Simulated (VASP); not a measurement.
# Al3Pd (Pm-3m) in VASP: further runs, part 2 of 3

VASP 6.6.1. Earlier steps stand in the parts before.

## 3. Single point, PBEsol (atoms moved at random, drawn with an rms of 0.05 Å)

INCAR

```
SYSTEM = Al3Pd
  ALGO = Normal
  EDIFF = 1E-7
  ENCUT = 520
  GGA = PS
  ISIF = 2
  ISMEAR = -1
  LASPH = .TRUE.
  LCHARG = .FALSE.
  LREAL = .FALSE.
  LWAVE = .FALSE.
  NBANDS = 18
  NELM = 100
  PREC = Accurate
  SIGMA = 0.05
```

KPOINTS

```
k-points
0
G
  7 7 7
  0 0 0
```

POSCAR

```
Al3Pd
1.0
    3.9469100000      0.0000000000      0.0000000000
    0.0000000000      3.9469100000      0.0000000000
    0.0000000000      0.0000000000      3.9469100000
Pd Al
1 3
Direct
   -0.0007550000      0.0004670000      0.0021640000
    0.4863710000      0.4926000000      0.0202370000
    0.4896700000      0.0045960000      0.4987390000
   -0.0025780000      0.5034160000      0.5031430000
```

Potentials or basis: VASP PAW PBE potentials, release 64 (Pd, Al).

The run is started by

```console
cat potpaw_PBE.64/Pd/POTCAR potpaw_PBE.64/Al/POTCAR > POTCAR
mpirun -np 1 vasp_std > vasp.out
```

OUTCAR:

```text
SYSTEM = Al3Pd
   EDIFF = 1E-7
   ENCUT = 520
   GGA = PS
   ISIF = 2
   ISMEAR = -1
   LASPH = .TRUE.
   LREAL = .FALSE.
   NELM = 100
   PREC = Accurate

 ion  position               nearest neighbor table
   1  0.999  0.000  0.002-   2 2.73   3 2.75   3 2.77   2 2.78   4 2.78   4 2.79   4 2.80   4 2.80
                             2 2.81   3 2.81   3 2.83   2 2.85
   2  0.486  0.493  0.020-   3 2.70   4 2.71   1 2.73   3 2.77   4 2.78   1 2.78   1 2.81   4 2.81
                             3 2.82   1 2.85   4 2.87   3 2.88
   3  0.490  0.005  0.499-   2 2.70   1 2.75   2 2.77   4 2.77   4 2.77   1 2.77   1 2.81   4 2.81
                             4 2.82   2 2.82   1 2.83   2 2.88
   4  0.997  0.503  0.503-   2 2.71   3 2.77   3 2.77   2 2.78   1 2.78   1 2.79   1 2.80   1 2.80
                             2 2.81   3 2.81   3 2.82   2 2.87

  LATTYP: Found a simple cubic cell.
 ALAT       =     3.9469100000

  Lattice vectors:

 A1 = (   3.9469100000,   0.0000000000,   0.0000000000)
 A2 = (   0.0000000000,   3.9469100000,   0.0000000000)
 A3 = (   0.0000000000,   0.0000000000,   3.9469100000)

Analysis of symmetry for initial positions (statically):
=====================================================================
 Subroutine PRICEL returns:
 Original cell was already a primitive cell.

 Routine SETGRP: Setting up the symmetry group for a
 simple cubic supercell.

 Subroutine GETGRP returns: Found  1 space group operations
 (whereof  1 operations were pure point group operations)
 out of a pool of 48 trial point group operations.

The static configuration has the point symmetry C_1 .

Analysis of symmetry for dynamics (positions and initial velocities):
=====================================================================
 Subroutine PRICEL returns:
 Original cell was already a primitive cell.

 Routine SETGRP: Setting up the symmetry group for a
 simple cubic supercell.

 Subroutine GETGRP returns: Found  1 space group operations
[... 128 lines left out ...]
  volume/ion in A,a.u.               =      15.37       103.73
  Fermi-wavevector in a.u.,A,eV,Ry     =   1.106799  2.091547 16.667195  1.225004
  Thomas-Fermi vector in A             =   2.243305
   LORBIT       =      0    0 simple, 1 ext, 2 COOP (PROOUT), +10 PAW based schemes
   GGA     = PS    functional components
   LHFCALC =     F    Hartree Fock is set to
   AEXX    =    0.0000 exact exchange contribution
   IVDW    =     0    specifies the selected vdW correction
   LEPSILON=     F    determine dielectric tensor
   LRPA    =     F    only Hartree local field effects (RPA)
 non-spin polarized calculation
  energy-cutoff  :      520.00
  volume of cell :       61.49
 maximum number of plane-waves:      1675
 NGX is ok and might be reduce to    30
   NGX = 15   NGY = 15   NGZ = 15

 number of electron      19.0000002 magnetization

 Free energy of the ion-electron system (eV)
  ---------------------------------------------------
  ext. energy  EPLUGINS =         0.00000000
  ---------------------------------------------------
  free energy    TOTEN  =       -19.57389096 eV

  energy without entropy =      -19.54950986  energy(sigma->0) =      -19.56170041

 E-fermi :   9.2503     XC(G=0): -11.1584

 val. band max:        9.2468375936   @ k =   0.0000   0.0000   0.0000
 cond. band min:       9.2881700233   @ k =   0.1429  -0.4286   0.1429
 fundamental gap:      0.0413324298
 Fermi energy:         9.2502922873

 k-point     1 :       0.0000    0.0000    0.0000
  band No.  band energies     occupation
      1      -1.8600      2.00000
      2       4.1587      2.00000
      3       4.1612      2.00000
      4       5.5104      2.00000
      5       5.5192      2.00000
      6       5.5244      2.00000
[... 481 lines left out ...]
      5       4.9752      2.00000
      6       5.4221      2.00000
[... 10 lines left out ...]
     17      16.1095      0.00000
     18      16.2275      0.00000

 [... further k-points ...]

------------------------ aborting loop because EDIFF is reached ----------------------------------------

  FORCE on cell =-STRESS in cart. coord.  units (eV):
  Direction    XX          YY          ZZ          XY          YZ          ZX
  --------------------------------------------------------------------------------------
  -------------------------------------------------------------------------------------
  Total       -0.6361445     -0.5885106     -0.5793720      0.0247516     -0.0726437     -0.0435539
  in kB      -16.5765711    -15.3353337    -15.0972005      0.6449749     -1.8929390     -1.1349230
  external PRESSURE =     -15.6697018 kB  Pullay stress =       0.0000000 kB

 VOLUME and BASIS-vectors are now :
 -----------------------------------------------------------------------------
  energy-cutoff  :      520.00
  volume of cell :       61.49
      direct lattice vectors                 reciprocal lattice vectors
     3.946910000  0.000000000  0.000000000     0.253362757  0.000000000  0.000000000
     0.000000000  3.946910000  0.000000000     0.000000000  0.253362757  0.000000000
     0.000000000  0.000000000  3.946910000     0.000000000  0.000000000  0.253362757

 POSITION                                       TOTAL-FORCE (eV/Angst)
 -----------------------------------------------------------------------------------
      3.94393      0.00184      0.00854        -0.087481     -0.031885     -0.058945
      1.91966      1.94425      0.07987         0.203975      0.197491     -0.477274
      1.93268      0.01814      1.96848         0.144749     -0.172517      0.306830
      3.93673      1.98694      1.98586        -0.261243      0.006910      0.229390
 -----------------------------------------------------------------------------------
    total drift:                               -0.000013      0.000003      0.000070

  FREE ENERGIE OF THE ION-ELECTRON SYSTEM (eV)
  ---------------------------------------------------
  free  energy   TOTEN  =       -19.5738909650 eV

  energy  without entropy=      -19.5495098619  energy(sigma->0) =      -19.56170041
```

OSZICAR:

```text
N       E                     dE             d eps       ncg     rms          rms(c)
DAV:   1     0.532829564913E+02    0.53283E+02   -0.73576E+03  6192   0.870E+02
DAV:   2    -0.182038339038E+02   -0.71487E+02   -0.65449E+02  6980   0.163E+02
DAV:   3    -0.202742028995E+02   -0.20704E+01   -0.20412E+01  8020   0.265E+01
DAV:   4    -0.202906262489E+02   -0.16423E-01   -0.16414E-01  7014   0.265E+00
DAV:   5    -0.202908628605E+02   -0.23661E-03   -0.23661E-03  7398   0.321E-01    0.875E+00
DAV:   6    -0.199898825075E+02    0.30098E+00   -0.47744E+00  6564   0.215E+01    0.553E+00
DAV:   7    -0.196147080358E+02    0.37517E+00   -0.89543E-01  6442   0.115E+01    0.227E+00
DAV:   8    -0.195828604917E+02    0.31848E-01   -0.91213E-02  6844   0.183E+00    0.734E-01
DAV:   9    -0.195740541430E+02    0.88063E-02   -0.21439E-02  6700   0.156E+00    0.165E-01
DAV:  10    -0.195738945718E+02    0.15957E-03   -0.92090E-04  6960   0.205E-01    0.857E-02
DAV:  11    -0.195738927917E+02    0.17801E-05   -0.24736E-05  7208   0.314E-02    0.510E-02
DAV:  12    -0.195738912435E+02    0.15482E-05   -0.56046E-06  7566   0.168E-02    0.433E-03
DAV:  13    -0.195738910365E+02    0.20694E-06   -0.43443E-07  6706   0.519E-03    0.323E-03
DAV:  14    -0.195738909650E+02    0.71543E-07   -0.22070E-08  3710   0.899E-04
   1 F= -.19573891E+02 E0= -.19561700E+02  d E =-.243811E-01
```

It took 2 min on 1 thread of Intel Xeon Platinum 8488C (Sapphire Rapids), shared host; peak memory 0.3 GiB.

Results:

```
Free energy            : -19.5739 eV
Pressure               : -1.6 GPa
Largest force          : 0.555 eV/Å
Band gap on the k mesh : none (metal or under the smearing width)
```

Forces on the atoms (eV/Å):
```
Pd  -0.087 -0.032 -0.059
Al   0.204  0.197 -0.477
Al   0.145 -0.173  0.307
Al  -0.261  0.007  0.229
```

Caveat: the PAW data sets were made with another functional, which shifts forces and pressure a little.

## 4. Single point, PBE

INCAR

```
PREC = Accurate
ENCUT = 520
EDIFF = 1E-7
ISMEAR = -1
SIGMA = 0.05
LREAL = False
LASPH = True
NELM = 100
ALGO = Normal
ISIF = 2
LWAVE = False
LCHARG = True
GGA = PE
LELF = True
LVHAR = True
NBANDS = 18
```

KPOINTS

```
regular mesh
0
Gamma
  7 7 7
```

POSCAR

```
Al3Pd
1.0
    3.9469100000      0.0000000000      0.0000000000
    0.0000000000      3.9469100000      0.0000000000
    0.0000000000      0.0000000000      3.9469100000
Pd Al
1 3
Direct
    0.0000000000      0.0000000000      0.0000000000
    0.5000000000      0.5000000000      0.0000000000
    0.5000000000      0.0000000000      0.5000000000
    0.0000000000      0.5000000000      0.5000000000
```

Potentials or basis: VASP PAW PBE potentials, release 64 (Pd, Al).

The run is started by

```console
cat potpaw_PBE.64/Pd/POTCAR potpaw_PBE.64/Al/POTCAR > POTCAR
mpirun -np 1 vasp_std > vasp.out
```

OUTCAR:

```text
PREC = Accurate
   ENCUT = 520
   EDIFF = 1E-7
   ISMEAR = -1
   LREAL = False
   LASPH = True
   NELM = 100
   ISIF = 2
   GGA = PE

 ion  position               nearest neighbor table
   1  0.000  0.000  0.000-   2 2.79   3 2.79   4 2.79   3 2.79   4 2.79   2 2.79   4 2.79   4 2.79
                             2 2.79   3 2.79   3 2.79   2 2.79
   2  0.500  0.500  0.000-   1 2.79   3 2.79   4 2.79   3 2.79   4 2.79   1 2.79   3 2.79   3 2.79
                             1 2.79   4 2.79   4 2.79   1 2.79
   3  0.500  0.000  0.500-   1 2.79   2 2.79   4 2.79   1 2.79   2 2.79   2 2.79   4 2.79   2 2.79
[... 618 lines left out ...]
  --------------------------------------------------------------------------------------
  -------------------------------------------------------------------------------------
  Total        0.5145402      0.5145402      0.5145402     -0.0000000      0.0000000     -0.0000000
  in kB       13.4078229     13.4078229     13.4078229     -0.0000000      0.0000000     -0.0000000
  external PRESSURE =      13.4078229 kB  Pullay stress =       0.0000000 kB

 VOLUME and BASIS-vectors are now :
 -----------------------------------------------------------------------------
  energy-cutoff  :      520.00
  volume of cell :       61.49
      direct lattice vectors                 reciprocal lattice vectors
     3.946910000  0.000000000  0.000000000     0.253362757  0.000000000  0.000000000
     0.000000000  3.946910000  0.000000000     0.000000000  0.253362757  0.000000000
     0.000000000  0.000000000  3.946910000     0.000000000  0.000000000  0.253362757

 POSITION                                       TOTAL-FORCE (eV/Angst)
 -----------------------------------------------------------------------------------
      0.00000      0.00000      0.00000         0.000000      0.000000      0.000000
      1.97345      1.97345      0.00000         0.000000      0.000000      0.000000
      1.97345      0.00000      1.97345         0.000000      0.000000      0.000000
      0.00000      1.97345      1.97345         0.000000      0.000000      0.000000
 -----------------------------------------------------------------------------------
    total drift:                                0.000000     -0.000000      0.000000

  FREE ENERGIE OF THE ION-ELECTRON SYSTEM (eV)
  ---------------------------------------------------
  free  energy   TOTEN  =       -17.7888577776 eV

  energy  without entropy=      -17.7646387342  energy(sigma->0) =      -17.77674826
```

It took 15 s on 1 thread of Intel Xeon Platinum 8559C (Emerald Rapids), shared host; peak memory 0.17 GiB.

What came out:

```
Free energy            : -17.7889 eV
Pressure               : 1.3 GPa
Band gap on the k mesh : none (metal or under the smearing width)
```

(Continued in part 3 of 3.)
